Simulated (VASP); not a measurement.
## IrOsRu: equation of state with PBE

Crystal: IrOsRu.

```
CELL_PARAMETERS angstrom
2.72726 0.00000 0.00000
-1.36363 2.36187 0.00000
0.00000 0.00000 6.67351
ATOMIC_POSITIONS crystal
Ir 0.00000 0.00000 0.00077
Os 0.66667 0.33333 0.33812
Ru 0.33333 0.66667 0.66111
```

The cell comes from a database or a generator and needn't be the stable form of this composition.

| Item | Value |
| --- | --- |
| Program | VASP 6.6.1 |
| Task | equation of state |
| Functional | PBE |
| Potentials or basis | VASP PAW PBE potentials, release 64 (Ir, Os, Ru_pv) |
| Cutoff | 520 eV |
| k mesh | 11 × 11 × 4 |
| Occupations | fermi-dirac, width 0.05 eV |
| Spin | no spin polarisation |

```json
{
 "Equilibrium volume": "14.22 Å³/atom",
 "Bulk modulus at fixed shape and positions": "353 GPa",
 "Pressure derivative of the bulk modulus": "5.0"
}
```

Energy against volume, from the lowest point:
```
volume (Å³/atom)  energy (meV/atom)
          13.469              47.74
          13.756              16.92
          14.042               1.59
          14.329               0.00
          14.616              10.60
          14.902              31.96
          15.189              62.86
```

All runs of the series together: 8.3 min on 1 thread of Intel(R) Xeon(R) Platinum 8259CL CPU @ 2.50GHz (Skylake/Cascade Lake), with other jobs on the host.

Caveat: the cell was scaled at fixed shape and fractional positions, which overstates the stiffness of a crystal with free parameters, most of all of layers and chains. Spin-orbit coupling is left out, which matters for the levels of Ir, Os.
